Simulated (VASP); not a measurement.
**LiHPd: single point with PBE**

Crystal: LiHPd.

```
Li H Pd
1.0
     2.77947    0.00000    0.00000
     0.00000    2.77947    0.00000
     0.00000    0.00000    3.90431
Li H Pd
1 1 1
Direct
  0.50000 0.50000 0.50000
  0.50000 0.50000 0.00000
  0.00000 0.00000 0.00000
```

The cell comes from a database or a generator and needn't be the stable form of this composition.

* Program: VASP 6.6.1
* Task: single point
* Functional: PBE
* Potentials or basis: VASP PAW PBE potentials, release 64 (Li_sv, H, Pd)
* Cutoff: 520 eV
* k mesh: 8 × 8 × 6
* Occupations: fermi-dirac, width 0.05 eV
* Spin: no spin polarisation
* Dipole correction: no
* Further INCAR settings: ALGO = Normal; EDIFF = 1e-07; NBANDS = 14

```json
{"Band gap on the k mesh": "none (metal or under the smearing width)"}
```

Levels at points of the mesh, in eV from the Fermi level:
```
           k point  band 3  band 4  band 5  band 6  band 7  band 8  band 9  band 10  band 11  band 12
(0.00, 0.00, 0.00)   -4.79   -4.26   -1.98   -1.98   -1.56    1.49    5.49    10.28    10.28    14.63
(0.50, 0.00, 0.00)   -4.83   -4.12   -3.58   -2.93   -1.79    1.12    6.54     7.88     8.71    10.96
(0.50, 0.50, 0.00)   -3.41   -3.41   -2.59   -0.50    1.63    1.63    4.64     6.40     7.90    10.68
(0.00, 0.00, 0.50)   -4.76   -2.42   -2.34   -2.12   -2.12   -1.55   10.20    13.00    13.48    13.48
(0.50, 0.00, 0.50)   -4.61   -4.42   -2.90   -1.95   -1.87   -0.05    3.32     6.84    11.26    14.74
(0.50, 0.50, 0.50)   -3.95   -3.95   -1.84   -0.50    4.41    4.41    4.42     5.95     6.45     6.45
```

It took 17 s on 1 thread of Intel(R) Xeon(R) Platinum 8259CL CPU @ 2.50GHz (Skylake/Cascade Lake), on a shared host, peak memory 0.16 GiB.
